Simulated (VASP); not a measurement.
# LiCN (Pnma) in VASP: notebook, part 2 of 2

VASP 6.6.1. Earlier steps stand in the parts before.

## 3. Single point, PBE

This run uses another cell than the first one, of 17.69 Å³/atom, 1.096 times its volume.

Input file INCAR:

```
SYSTEM = LiCN
PREC     = Accurate       ! precision mode
ENCUT    = 520            ! plane-wave cutoff, eV
EDIFF    = 1E-7           ! SCF threshold, eV
ISMEAR   = 0              ! smearing method
SIGMA    = 0.01           ! smearing width, eV
LREAL    = .False.        ! projectors in reciprocal space
LASPH    = .True.         ! aspherical terms in the spheres
NELM     = 100            ! most SCF steps
ALGO     = Normal         ! electronic algorithm
ISIF     = 2              ! what is computed and relaxed
LWAVE    = .False.        ! write WAVECAR
LCHARG   = .False.        ! write CHGCAR
GGA      = PE             ! functional
NBANDS   = 36             ! bands
LUSENCCL = .False.
```

Input file KPOINTS:

```
Automatic mesh
0
Gamma
  2 4 2
  0 0 0
```

Input file POSCAR:

```
LiCN
1.0
    8.7300000000      0.0000000000      0.0000000000
    0.0000000000      3.7300000000      0.0000000000
    0.0000000000      0.0000000000      6.5200000000
Li C N
4 4 4
Direct
    0.3762844264      0.2500000000      0.4764143409
    0.6237155736      0.7500000000      0.5235856591
    0.1237155736      0.7500000000      0.9764143409
    0.8762844264      0.2500000000      0.0235856591
    0.1940696369      0.2500000000      0.2628939568
    0.8059303631      0.7500000000      0.7371060432
    0.3059303631      0.7500000000      0.7628939568
    0.6940696369      0.2500000000      0.2371060432
    0.0940850567      0.2500000000      0.1422229308
    0.9059149433      0.7500000000      0.8577770692
    0.4059149433      0.7500000000      0.6422229308
    0.5940850567      0.2500000000      0.3577770692
```

Potentials or basis: VASP PAW PBE potentials, release 64 (Li_sv, C, N).

Started as:

```
$ cat potpaw_PBE.64/Li_sv/POTCAR potpaw_PBE.64/C/POTCAR potpaw_PBE.64/N/POTCAR > POTCAR
$ mpirun -np 1 vasp_std > vasp.out
```

Wall time 60 s (1 × NVIDIA H100 80GB with 1 thread of Intel Xeon Platinum 8481C at 2.70GHz (Sapphire Rapids), shared host); peak memory 1.3 GiB.

The run converged. Its results:

```
Free energy            : -81.1291 eV
Largest force          : 0.414 eV/Å
Band gap on the k mesh : 5.56 eV, direct
```

Forces in eV/Å, atoms in the order of the input:
```
Li   0.005  0.000  0.004
Li  -0.005  0.000 -0.004
Li  -0.005  0.000  0.004
Li   0.005  0.000 -0.004
C    0.309  0.000  0.276
C   -0.309  0.000 -0.276
C   -0.309  0.000  0.276
C    0.309  0.000 -0.276
N   -0.308  0.000 -0.273
N    0.308  0.000  0.273
N    0.308  0.000 -0.273
N   -0.308  0.000  0.273
```

Levels at points of the mesh, in eV from the valence-band top:
```
           k point  band 20  band 21  band 22  band 23  band 24  band 25  band 26  band 27  band 28  band 29
(0.00, 0.00, 0.00)    -0.90    -0.82    -0.27    -0.19     0.00     5.56     6.64     6.65     7.12     7.37
(0.50, 0.00, 0.00)    -0.95    -0.49    -0.49    -0.08    -0.08     5.99     5.99     6.92     6.92     7.39
(0.00, 0.50, 0.00)    -1.05    -0.21    -0.21    -0.13    -0.13     5.73     5.73     6.25     6.25     6.67
(0.50, 0.50, 0.00)    -1.18    -0.15    -0.15    -0.15    -0.15     5.95     5.95     5.95     5.95     7.06
(0.00, 0.00, 0.50)    -0.97    -0.39    -0.39    -0.17    -0.17     6.23     6.23     6.95     6.95     7.03
(0.50, 0.00, 0.50)    -0.97    -0.56    -0.56    -0.02    -0.02     6.28     6.28     6.97     6.97     6.98
(0.00, 0.50, 0.50)    -1.05    -0.27    -0.27    -0.11    -0.11     5.81     5.81     6.40     6.40     6.70
(0.50, 0.50, 0.50)    -1.17    -0.15    -0.15    -0.15    -0.15     6.08     6.08     6.08     6.08     7.02
```

Caveat: the k points lie up to 0.48 Å⁻¹ apart; the cutoff is under 1.25 times the usual one of these potentials, so pressure, stress and relaxed cells hold a basis-set (Pulay) error. A k mesh can miss the band edges.

## 4. Single point, PBE (uniaxial z strain +3.0%)

Input file INCAR:

```
SYSTEM = LiCN
ALGO = Normal
EDIFF = 1E-6
ENCUT = 520
GGA = PE
ISIF = 2
ISMEAR = 0
LASPH = .True.
LCHARG = .False.
LREAL = .False.
LUSENCCL = .False.
LWAVE = .False.
NBANDS = 36
NELM = 60
PREC = Accurate
SIGMA = 0.01
```

Input file KPOINTS:

```
k-points
0
Gamma
  2 4 2
  0 0 0
```

Input file POSCAR:

```
LiCN
1.0
    8.7300000000      0.0000000000      0.0000000000
    0.0000000000      3.7300000000      0.0000000000
    0.0000000000      0.0000000000      6.7156000000
Li C N
4 4 4
Direct
    0.3767510187      0.2500000000      0.4667009321
    0.6232489813      0.7500000000      0.5332990679
    0.1232489813      0.7500000000      0.9667009321
    0.8767510187      0.2500000000      0.0332990679
    0.2002356635      0.2500000000      0.2492693642
    0.7997643365      0.7500000000      0.7507306358
    0.2997643365      0.7500000000      0.7492693642
    0.7002356635      0.2500000000      0.2507306358
    0.1011445653      0.2500000000      0.1307499005
    0.8988554347      0.7500000000      0.8692500995
    0.3988554347      0.7500000000      0.6307499005
    0.6011445653      0.2500000000      0.3692500995
```

Potentials or basis: VASP PAW PBE potentials, release 64 (Li_sv, C, N).

Started as:

```
$ cat potpaw_PBE.64/Li_sv/POTCAR potpaw_PBE.64/C/POTCAR potpaw_PBE.64/N/POTCAR > POTCAR
$ mpirun -np 1 vasp_std > vasp.out
```

OUTCAR:

```text
SYSTEM = LiCN
   EDIFF = 1E-6
   ENCUT = 520
   GGA = PE
   ISIF = 2
   ISMEAR = 0
   LASPH = .True.
   LREAL = .False.
   NELM = 60
   PREC = Accurate

 ion  position               nearest neighbor table
   1  0.377  0.250  0.467-  12 2.07   5 2.12  11 2.17  11 2.17
   2  0.623  0.750  0.533-  11 2.07   6 2.12  12 2.17  12 2.17
   3  0.123  0.750  0.967-  10 2.07   7 2.12   9 2.17   9 2.17
   4  0.877  0.250  0.033-   9 2.07   8 2.12  10 2.17  10 2.17
   5  0.200  0.250  0.249-   9 1.18   1 2.12
   6  0.800  0.750  0.751-  10 1.18   2 2.12
   7  0.300  0.750  0.749-  11 1.18   3 2.12
   8  0.700  0.250  0.251-  12 1.18   4 2.12
[... 687 lines left out ...]
  energy-cutoff  :      520.00
  volume of cell :      218.68
      direct lattice vectors                 reciprocal lattice vectors
     8.730000000  0.000000000  0.000000000     0.114547537  0.000000000  0.000000000
     0.000000000  3.730000000  0.000000000     0.000000000  0.268096515  0.000000000
     0.000000000  0.000000000  6.715600000     0.000000000  0.000000000  0.148907022

 POSITION                                       TOTAL-FORCE (eV/Angst)
 -----------------------------------------------------------------------------------
      3.28904      0.93250      3.13418         0.008969     -0.000000      0.000449
      5.44096      2.79750      3.58142        -0.008969      0.000000     -0.000449
      1.07596      2.79750      6.49198        -0.008969     -0.000000      0.000449
      7.65404      0.93250      0.22362         0.008969      0.000000     -0.000449
      1.74806      0.93250      1.67399         0.301199      0.000000      0.278909
      6.98194      2.79750      5.04161        -0.301199     -0.000000     -0.278909
      2.61694      2.79750      5.03179        -0.301199      0.000000      0.278909
      6.11306      0.93250      1.68381         0.301199      0.000000     -0.278909
      0.88299      0.93250      0.87806        -0.295146      0.000000     -0.268317
      7.84701      2.79750      5.83754         0.295146      0.000000      0.268317
      3.48201      2.79750      4.23586         0.295146      0.000000     -0.268317
      5.24799      0.93250      2.47974        -0.295146      0.000000      0.268317
 -----------------------------------------------------------------------------------
    total drift:                                0.000000     -0.000000     -0.000000

  FREE ENERGIE OF THE ION-ELECTRON SYSTEM (eV)
  ---------------------------------------------------
  free  energy   TOTEN  =       -81.1375478380 eV

  energy  without entropy=      -81.1375478380  energy(sigma->0) =      -81.13754784
```

Wall time 31 s (1 × NVIDIA H100 80GB with 1 thread of Intel Xeon Platinum 8481C at 2.70GHz (Sapphire Rapids), shared host); peak memory 1.3 GiB.

Results:

| Item | Value |
| --- | --- |
| Free energy | -81.1375 eV |
| Largest force | 0.411 eV/Å |
| Band gap on the k mesh | 5.66 eV, direct |

Forces in eV/Å, atoms in the order of the input:
```
Li   0.009  0.000  0.000
Li  -0.009  0.000  0.000
Li  -0.009  0.000  0.000
Li   0.009  0.000  0.000
C    0.301  0.000  0.279
C   -0.301  0.000 -0.279
C   -0.301  0.000  0.279
C    0.301  0.000 -0.279
N   -0.295  0.000 -0.268
N    0.295  0.000  0.268
N    0.295  0.000 -0.268
N   -0.295  0.000  0.268
```

Levels at points of the mesh, in eV from the valence-band top:
| k point | band 22 | band 23 | band 24 | band 25 | band 26 | band 27 |
| --- | --- | --- | --- | --- | --- | --- |
| (0.00, 0.00, 0.00) | -0.30 | -0.22 | 0.00 | 5.66 | 6.59 | 6.63 |
| (0.50, 0.00, 0.00) | -0.51 | -0.10 | -0.10 | 6.02 | 6.02 | 6.90 |
| (0.00, 0.50, 0.00) | -0.20 | -0.15 | -0.15 | 5.76 | 5.76 | 6.20 |
| (0.50, 0.50, 0.00) | -0.16 | -0.16 | -0.16 | 5.96 | 5.96 | 5.96 |
| (0.00, 0.00, 0.50) | -0.41 | -0.18 | -0.18 | 6.22 | 6.22 | 6.91 |
| (0.50, 0.00, 0.50) | -0.58 | -0.04 | -0.04 | 6.19 | 6.19 | 6.97 |
| (0.00, 0.50, 0.50) | -0.26 | -0.13 | -0.13 | 5.82 | 5.82 | 6.37 |
| (0.50, 0.50, 0.50) | -0.16 | -0.16 | -0.16 | 6.08 | 6.08 | 6.08 |

Caveat: the k points lie up to 0.47 Å⁻¹ apart; the cell differs from its parent crystal (uniaxial z strain +3.0%); the cutoff is under 1.25 times the usual one of these potentials, so pressure, stress and relaxed cells hold a basis-set (Pulay) error. A k mesh can miss the band edges.

## 5. The runs side by side

| cell | gap on the mesh (eV) | largest force (eV/Å) |
| --- | --- | --- |
| a = 8.468, b = 3.618, c = 6.324 Å, 12 atoms | 5.43 | 0.42 |
| a = 8.730, b = 3.730, c = 6.520 Å, 12 atoms | 5.56 | 0.41 |
| a = 8.730, b = 3.730, c = 6.716 Å, 12 atoms | 5.66 | 0.41 |

Alike in all rows: task single point; level PBE; potentials or basis VASP PAW PBE potentials, release 64 (Li_sv, C, N); no spin polarisation; k mesh 2 × 4 × 2; cutoff (eV) 520; smearing gaussian 0.01 eV.

Caveats: all runs use coarse meshes; the cutoff is under 1.25 times the usual one of these potentials, so pressure, stress and relaxed cells hold a basis-set (Pulay) error.

Absolute energies hang on the potentials; compare differences alone.
